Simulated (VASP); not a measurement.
# HgPd (P4/mmm) in VASP: further runs

Runs on HgPd. Level: PBE. Tasks: single point.

Everything below comes from runs of VASP 6.6.1. Logs are shortened: lines on timing, memory, paths and dates and some standing lists are left out, and cuts for length are marked.

**1. The structure**

The structure is tetragonal, space group P4/mmm (No. 123). The conventional cell has a = 3.064 Å, b = 3.064 Å, c = 3.734 Å, α = 90.00°, β = 90.00°, γ = 90.00°. Hg (site symmetry 4/mmm) is surrounded by 8 Pd at 2.86 Å and 4 Hg at 3.06 Å. Around Pd (site symmetry 4/mmm) lie 8 Hg at 2.86 Å and 4 Pd at 3.06 Å.

**2. Single point, PBE**

File INCAR:

```
SYSTEM = HgPd
PREC = Accurate
ENCUT = 520
EDIFF = 1E-6
ISMEAR = 0
SIGMA = 0.0952
LREAL = .False.
LASPH = .True.
NELM = 60
ALGO = Normal
ISIF = 2
LWAVE = .False.
LCHARG = .True.
GGA = PE
LELF = .True.
LVHAR = .True.
NBANDS = 30
```

File KPOINTS:

```
Automatic mesh
0
Gamma
  4 4 5
  0 0 0
```

File POSCAR:

```
HgPd
1.0
    4.3332884900      0.0000000000      0.0000000000
    0.0000000000      4.3332884900      0.0000000000
    0.0000000000      0.0000000000      3.7336058600
Hg Pd
2 2
Direct
    0.0000000000      0.0000000000      0.0000000000
    0.5000000000      0.5000000000      0.0000000000
    0.0000000000      0.5000000000      0.5000000000
    0.5000000000      0.0000000000      0.5000000000
```

Potentials or basis: VASP PAW PBE potentials, release 64 (Hg, Pd).

Launch:

```console
> cat potpaw_PBE.64/Hg/POTCAR potpaw_PBE.64/Pd/POTCAR > POTCAR
> mpirun -np 1 vasp_std > vasp.out
```

OUTCAR:

```text
SYSTEM = HgPd
   PREC = Accurate
   ENCUT = 520
   EDIFF = 1E-6
   ISMEAR = 0
   LREAL = .False.
   LASPH = .True.
   NELM = 60
   ISIF = 2
   GGA = PE

 ion  position               nearest neighbor table
   1  0.000  0.000  0.000-   3 2.86   4 2.86   3 2.86   4 2.86   3 2.86   3 2.86   4 2.86   4 2.86
                             2 3.06   2 3.06   2 3.06   2 3.06
   2  0.500  0.500  0.000-   3 2.86   4 2.86   3 2.86   4 2.86   4 2.86   4 2.86   3 2.86   3 2.86
                             1 3.06   1 3.06   1 3.06   1 3.06
   3  0.000  0.500  0.500-   1 2.86   2 2.86   1 2.86   2 2.86   1 2.86   1 2.86   2 2.86   2 2.86
                             4 3.06   4 3.06   4 3.06   4 3.06
   4  0.500  0.000  0.500-   1 2.86   2 2.86   1 2.86   2 2.86   2 2.86   2 2.86   1 2.86   1 2.86
                             3 3.06   3 3.06   3 3.06   3 3.06

  LATTYP: Found a simple tetragonal cell.
 ALAT       =     4.3332884900
 C/A-ratio  =     0.8616102686

  Lattice vectors:

 A1 = (   4.3332884900,   0.0000000000,   0.0000000000)
 A2 = (   0.0000000000,   4.3332884900,   0.0000000000)
 A3 = (   0.0000000000,   0.0000000000,   3.7336058600)

Analysis of symmetry for initial positions (statically):
=====================================================================
 Subroutine PRICEL returns following result:

  LATTYP: Found a simple tetragonal cell.
 ALAT       =     3.0640976761
 C/A-ratio  =     1.2185009274

  Lattice vectors:

 A1 = (   2.1666442450,  -2.1666442450,   0.0000000000)
 A2 = (   2.1666442450,   2.1666442450,   0.0000000000)
 A3 = (   0.0000000000,   0.0000000000,   3.7336058600)

   2 primitive cells build up your supercell.

 Routine SETGRP: Setting up the symmetry group for a
 simple tetragonal supercell.

 Subroutine GETGRP returns: Found 16 space group operations
 (whereof 16 operations were pure point group operations)
 out of a pool of 16 trial point group operations.

The static configuration has the point symmetry D_4h.

Analysis of symmetry for dynamics (positions and initial velocities):
=====================================================================
 Subroutine PRICEL returns following result:

  LATTYP: Found a simple tetragonal cell.
 ALAT       =     3.0640976761
 C/A-ratio  =     1.2185009274

  Lattice vectors:

 A1 = (   2.1666442450,  -2.1666442450,   0.0000000000)
 A2 = (   2.1666442450,   2.1666442450,   0.0000000000)
 A3 = (   0.0000000000,   0.0000000000,   3.7336058600)

   2 primitive cells build up your supercell.

 Routine SETGRP: Setting up the symmetry group for a
 simple tetragonal supercell.

 Subroutine GETGRP returns: Found 16 space group operations
 (whereof 16 operations were pure point group operations)
 out of a pool of 16 trial point group operations.

The dynamic configuration has the point symmetry D_4h.

 Subroutine INISYM returns: Found 16 space group operations
 (whereof 16 operations are pure point group operations),
 and found     2 'primitive' translations

----------------------------------------------------------------------------------------

                                     Primitive cell

  volume of cell :      35.0537

  direct lattice vectors                    reciprocal lattice vectors
     2.166644245 -2.166644245  0.000000000     0.230771619 -0.230771619  0.000000000
     2.166644245  2.166644245  0.000000000     0.230771619  0.230771619  0.000000000
     0.000000000  0.000000000  3.733605860     0.000000000  0.000000000  0.267837591

  length of vectors
     3.064097676  3.064097676  3.733605860     0.326360353  0.326360353  0.267837591

  position of ions in fractional coordinates (direct lattice)
     0.000000000  0.000000000  0.000000000
     0.500000000  0.500000000  0.500000000

  ion indices of the primitive-cell ions
   primitive index   ion index
                 1           1
                 2           3

----------------------------------------------------------------------------------------

 KPOINTS: Automatic mesh

Automatic generation of k-mesh.
 Grid dimensions read from file:
 generate k-points for:    4    4    5

 Generating k-lattice:

  Cartesian coordinates                     Fractional coordinates (reciprocal lattice)
     0.057692905  0.000000000  0.000000000     0.250000000  0.000000000  0.000000000
     0.000000000  0.057692905  0.000000000     0.000000000  0.250000000  0.000000000
     0.000000000  0.000000000  0.053567518     0.000000000  0.000000000  0.200000000

  Length of vectors
     0.057692905  0.057692905  0.053567518

  Shift w.r.t. Gamma in fractional coordinates (k-lattice)
     0.000000000  0.000000000  0.000000000

 Subroutine IBZKPT returns following result:
 ===========================================

 Found     18 irreducible k-points:

 Following reciprocal coordinates:
            Coordinates               Weight
  0.000000  0.000000  0.000000      1.000000
  0.250000  0.000000  0.000000      4.000000
  0.500000  0.000000  0.000000      2.000000
  0.250000  0.250000  0.000000      4.000000
  0.500000  0.250000  0.000000      4.000000
  0.500000  0.500000  0.000000      1.000000
[... 10 lines left out ...]
  0.500000  0.250000  0.400000      8.000000
  0.500000  0.500000  0.400000      2.000000
   k-points           NKPTS =     18   k-points in BZ     NKDIM =     18   number of bands    NBANDS=     30
   number of dos      NEDOS =    301   number of ions     NIONS =      4
   total plane-waves  NPLWV =  28672
   dimension x,y,z NGX =    32 NGY =   32 NGZ =   28
   dimension x,y,z NGXF=    64 NGYF=   64 NGZF=   56
   ions per type =               2   2
   NGX,Y,Z   is equivalent  to a cutoff of  12.28, 12.28, 12.47 a.u.
   NGXF,Y,Z  is equivalent  to a cutoff of  24.55, 24.55, 24.94 a.u.
 SYSTEM =  HgPd
   PREC   = accura    normal or accurate (medium, high low for compatibility)
   ISTART =      0    job   : 0-new  1-cont  2-samecut
   ICHARG =      2    charge: 1-file 2-atom 10-const
   ISPIN  =      1    spin polarized calculation?
   LNONCOLLINEAR =      F non collinear calculations
   LSORBIT =      F    spin-orbit coupling
   LASPH  =      T    aspherical Exc in radial PAW
   ENCUT  =  520.0 eV  38.22 Ry    6.18 a.u.   8.06  8.06  6.94*2*pi/ulx,y,z
   NELM   =     60;   NELMIN=  2; NELMDL= -5     # of ELM steps
   EDIFF  = 0.1E-05   stopping-criterion for ELM
   LREAL  =      F    real-space projection
   EDIFFG = 0.1E-04   stopping-criterion for IOM
   NSW    =      0    number of steps for IOM
   IBRION =     -1    ionic relax: 0-MD 1-quasi-New 2-CG
   NFREE  =      0    steps in history (QN), initial steepest desc. (CG)
   ISIF   =      2    stress and relaxation
   ISYM   =      2    0-nonsym 1-usesym 2-fastsym
   POTIM  = 0.5000    time-step for ionic-motion
   TEBEG  =    0.0;   TEEND  =   0.0 temperature during run
   PSTRESS=    0.0 pullay stress
   NELECT =      44.0000    total number of electrons
   NUPDOWN=      -1.0000    fix difference up-down
   EMIN   =  10.00;   EMAX   =-10.00  energy-range for DOS
   EFERMI =   0.00;   METHOD = LEGACY
   ISMEAR =     0;   SIGMA  =   0.10  broadening in eV -4-tet -1-fermi 0-gaus
   EFERMI_NEDOS =   21; number of points for ismear=-14 and -15
   IALGO  =     38    algorithm
   IMIX   =      4    mixing-type and parameters
     AMIX     =   0.40;   BMIX     =  1.00
     AMIX_MAG =   1.60;   BMIX_MAG =  1.00
  volume/ion in A,a.u.               =      17.53       118.28
  Fermi-wavevector in a.u.,A,eV,Ry     =   1.401644  2.648724 26.730099  1.964607
  Thomas-Fermi vector in A             =   2.524485
   LORBIT       =      0    0 simple, 1 ext, 2 COOP (PROOUT), +10 PAW based schemes
   GGA     = PE    functional components
   LHFCALC =     F    Hartree Fock is set to
   AEXX    =    0.0000 exact exchange contribution
   IVDW    =     0    specifies the selected vdW correction
   LEPSILON=     F    determine dielectric tensor
   LRPA    =     F    only Hartree local field effects (RPA)
 non-spin polarized calculation
 Gauss-broadening in eV      SIGMA  =   0.10
  energy-cutoff  :      520.00
  volume of cell :       70.11
 maximum number of plane-waves:      1912
   NGX = 17   NGY = 17   NGZ = 13

 number of electron      43.9999994 magnetization

 Free energy of the ion-electron system (eV)
  ---------------------------------------------------
  ext. energy  EPLUGINS =         0.00000000
  ---------------------------------------------------
  free energy    TOTEN  =       -11.47055429 eV

  energy without entropy =      -11.46774313  energy(sigma->0) =      -11.46914871

 E-fermi :   6.2778     XC(G=0): -12.3497

 val. band max:        6.1999206758   @ k =   0.2500   0.2500   0.2000
 cond. band min:       6.5682108883   @ k =   0.0000   0.0000   0.0000
 fundamental gap:      0.3682902125
 Fermi energy:         6.2778112159

 k-point     1 :       0.0000    0.0000    0.0000
  band No.  band energies     occupation
      1      -2.8876      2.00000
      2      -1.9420      2.00000
      3      -1.8426      2.00000
      4      -1.5431      2.00000
      5      -1.3181      2.00000
      6      -1.3181      2.00000
[... 22 lines left out ...]
     29      14.7449      0.00000
     30      16.7136      0.00000

 k-point     2 :       0.2500    0.0000    0.0000
  band No.  band energies     occupation
      1      -2.2771      2.00000
      2      -1.6572      2.00000
      3      -1.5707      2.00000
      4      -1.3589      2.00000
      5      -1.1822      2.00000
      6      -1.0782      2.00000
[... 22 lines left out ...]
     29      15.8093      0.00000
     30      16.0158      0.00000

 k-point     3 :       0.5000    0.0000    0.0000
  band No.  band energies     occupation
      1      -1.2083      2.00000
      2      -1.2083      2.00000
      3      -1.0495      2.00000
      4      -1.0495      2.00000
      5      -0.8467      2.00000
      6      -0.8467      2.00000
[... 22 lines left out ...]
     29      16.2048      0.00000
     30      16.2048      0.00000

 k-point     4 :       0.2500    0.2500    0.0000
  band No.  band energies     occupation
      1      -1.9561      2.00000
      2      -1.3673      2.00000
      3      -1.2599      2.00000
      4      -1.1400      2.00000
      5      -1.0072      2.00000
      6      -0.9433      2.00000
[... 22 lines left out ...]
     29      16.6343      0.00000
     30      16.7800      0.00000

 k-point     5 :       0.5000    0.2500    0.0000
  band No.  band energies     occupation
      1      -1.3248      2.00000
      2      -1.3248      2.00000
      3      -0.9334      2.00000
      4      -0.9334      2.00000
      5      -0.9223      2.00000
      6      -0.9223      2.00000
[... 22 lines left out ...]
     29      17.1270      0.00000
     30      17.1270      0.00000
[... 328 lines left out ...]
     29      15.7814      0.00000
     30      15.7814      0.00000

 k-point    16 :       0.2500    0.2500    0.4000
  band No.  band energies     occupation
      1      -1.7367      2.00000
      2      -1.4086      2.00000
      3      -1.1392      2.00000
      4      -1.1317      2.00000
      5      -0.8126      2.00000
      6      -0.6617      2.00000
[... 22 lines left out ...]
     29      15.6152      0.00000
     30      17.2280      0.00000

 k-point    17 :       0.5000    0.2500    0.4000
  band No.  band energies     occupation
      1      -1.4608      2.00000
      2      -1.4608      2.00000
      3      -1.3905      2.00000
      4      -1.3905      2.00000
      5      -0.7244      2.00000
      6      -0.7244      2.00000
[... 22 lines left out ...]
     29      17.6333      0.00000
     30      17.6333      0.00000

 k-point    18 :       0.5000    0.5000    0.4000
  band No.  band energies     occupation
      1      -1.7133      2.00000
      2      -1.7133      2.00000
      3      -1.6356      2.00000
      4      -1.6356      2.00000
      5      -0.6829      2.00000
      6      -0.6829      2.00000
[... 22 lines left out ...]
     29      20.3280      0.00000
     30      20.3281      0.00000

------------------------ aborting loop because EDIFF is reached ----------------------------------------

  FORCE on cell =-STRESS in cart. coord.  units (eV):
  Direction    XX          YY          ZZ          XY          YZ          ZX
  --------------------------------------------------------------------------------------
  -------------------------------------------------------------------------------------
  Total        1.7569895      1.7569895      2.0050592      0.0000000      0.0000000      0.0000000
  in kB       40.1528210     40.1528210     45.8220071      0.0000000      0.0000000      0.0000000
  external PRESSURE =      42.0425497 kB  Pullay stress =       0.0000000 kB

 VOLUME and BASIS-vectors are now :
 -----------------------------------------------------------------------------
  energy-cutoff  :      520.00
  volume of cell :       70.11
      direct lattice vectors                 reciprocal lattice vectors
     4.333288490  0.000000000  0.000000000     0.230771619  0.000000000  0.000000000
     0.000000000  4.333288490  0.000000000     0.000000000  0.230771619  0.000000000
     0.000000000  0.000000000  3.733605860     0.000000000  0.000000000  0.267837591

 POSITION                                       TOTAL-FORCE (eV/Angst)
 -----------------------------------------------------------------------------------
      0.00000      0.00000      0.00000         0.000000     -0.000000     -0.000000
      2.16664      2.16664      0.00000        -0.000000      0.000000      0.000000
      0.00000      2.16664      1.86680         0.000000     -0.000000     -0.000000
      2.16664      0.00000      1.86680         0.000000     -0.000000     -0.000000
 -----------------------------------------------------------------------------------
    total drift:                                0.000000     -0.000000     -0.000000

  FREE ENERGIE OF THE ION-ELECTRON SYSTEM (eV)
  ---------------------------------------------------
  free  energy   TOTEN  =       -11.4705542871 eV

  energy  without entropy=      -11.4677431282  energy(sigma->0) =      -11.46914871
```

It took 24 s on 1 thread of Intel Xeon Platinum 8375C at 2.90GHz (Ice Lake), shared host; peak memory 0.18 GiB.

Results:

```
Free energy            : -11.4706 eV
Pressure               : 4.2 GPa
Band gap on the k mesh : none (metal or under the smearing width)
```

Stress tensor (GPa, compression positive):
```
4.02 0.00 0.00
0.00 4.02 0.00
0.00 0.00 4.58
```

Levels at points of the mesh, in eV from the Fermi level:
```csv
k point,band 18,band 19,band 20,band 21,band 22,band 23,band 24,band 25,band 26,band 27
"(0.00, 0.00, 0.00)",-1.20,-1.20,-1.06,-0.55,0.29,0.29,3.02,3.24,6.39,8.35
"(0.50, 0.00, 0.00)",-2.23,-1.93,-1.93,-1.32,-1.32,4.55,4.55,5.11,5.11,7.17
"(0.50, 0.50, 0.00)",-3.01,-2.07,-2.07,-1.60,-1.60,0.47,0.47,10.04,10.04,10.22
```

Caveat: the k mesh is coarse (spacing up to 0.36 Å⁻¹), so the values aren't converged.

**3. Single point, PBE**

File INCAR:

```
SYSTEM = HgPd
  ALGO = Normal
  EDIFF = 1E-7
  ENCUT = 520
  GGA = PE
  ISIF = 2
  ISMEAR = 0
  LASPH = .True.
  LCHARG = .False.
  LREAL = .False.
  LWAVE = .False.
  NBANDS = 30
  NELM = 80
  PREC = Accurate
  SIGMA = 0.0952
```

File KPOINTS:

```
k-points
0
Gamma
  5 5 6
  0 0 0
```

POSCAR is that of step 2.

Potentials or basis: VASP PAW PBE potentials, release 64 (Hg, Pd).

Launch:

```console
> cat potpaw_PBE.64/Hg/POTCAR potpaw_PBE.64/Pd/POTCAR > POTCAR
> mpirun -np 1 vasp_std > vasp.out
```

Run time: 29 s. Hardware: 1 thread of Intel Xeon Platinum 8375C at 2.90GHz (Ice Lake), shared host; peak memory 0.19 GiB.

Results (log left out):

* Free energy: -11.4013 eV
* Pressure: 4.3 GPa
* Band gap on the k mesh: none (metal or under the smearing width)

Stress tensor (GPa, compression positive):
```
3.89 0.00 0.00
0.00 3.89 0.00
0.00 0.00 5.21
```

Levels at points of the mesh, in eV from the Fermi level:
```tsv
k point	band 19	band 20	band 21	band 22	band 23	band 24	band 25	band 26
(0.00, 0.00, 0.00)	-1.41	-1.27	-0.76	0.10	0.10	2.83	3.05	6.20
(0.00, 0.00, 0.50)	-1.68	-1.54	-1.43	-0.75	1.51	5.45	5.45	6.39
```

**4. Single point, PBE**

File INCAR:

```
PREC     = Accurate       # precision mode
ENCUT    = 520            # plane-wave cutoff, eV
EDIFF    = 1E-7           # SCF threshold, eV
ISMEAR   = 0              # smearing method
SIGMA    = 0.0952         # smearing width, eV
LREAL    = F              # projectors in reciprocal space
LASPH    = T              # aspherical terms in the spheres
NELM     = 100            # most SCF steps
ALGO     = Fast           # electronic algorithm
ISIF     = 2              # what is computed and relaxed
LWAVE    = F              # write WAVECAR
LCHARG   = F              # write CHGCAR
GGA      = PE             # functional
NBANDS   = 30             # bands
```

File KPOINTS:

```
Automatic mesh
0
Gamma
  4 4 5
```

POSCAR is that of step 3.

Launch:

```console
> cat potpaw_PBE.64/Hg/POTCAR potpaw_PBE.64/Pd/POTCAR > POTCAR
> mpirun -np 1 vasp_std > vasp.out
```

Run time: 32 s. Hardware: 1 thread of Intel Xeon Platinum 8375C at 2.90GHz (Ice Lake), shared host; peak memory 0.18 GiB.

Results (log left out):

- Free energy: -11.4706 eV
- Pressure: 4.2 GPa
- Band gap on the k mesh: none (metal or under the smearing width)

Stress tensor (GPa, compression positive):
```
4.02 0.00 0.00
0.00 4.02 0.00
0.00 0.00 4.58
```

Levels at points of the mesh, in eV from the Fermi level:
| k point | band 20 | band 21 | band 22 | band 23 | band 24 | band 25 |
| --- | --- | --- | --- | --- | --- | --- |
| (0.00, 0.00, 0.00) | -1.06 | -0.55 | 0.29 | 0.29 | 3.02 | 3.24 |
| (0.50, 0.00, 0.00) | -1.93 | -1.32 | -1.32 | 4.55 | 4.55 | 5.11 |
| (0.50, 0.50, 0.00) | -2.07 | -1.60 | -1.60 | 0.47 | 0.47 | 10.04 |

Caveat: the k mesh is coarse (spacing up to 0.36 Å⁻¹), so the values aren't converged. The run has no spin-orbit coupling, so splittings on Hg are missing.
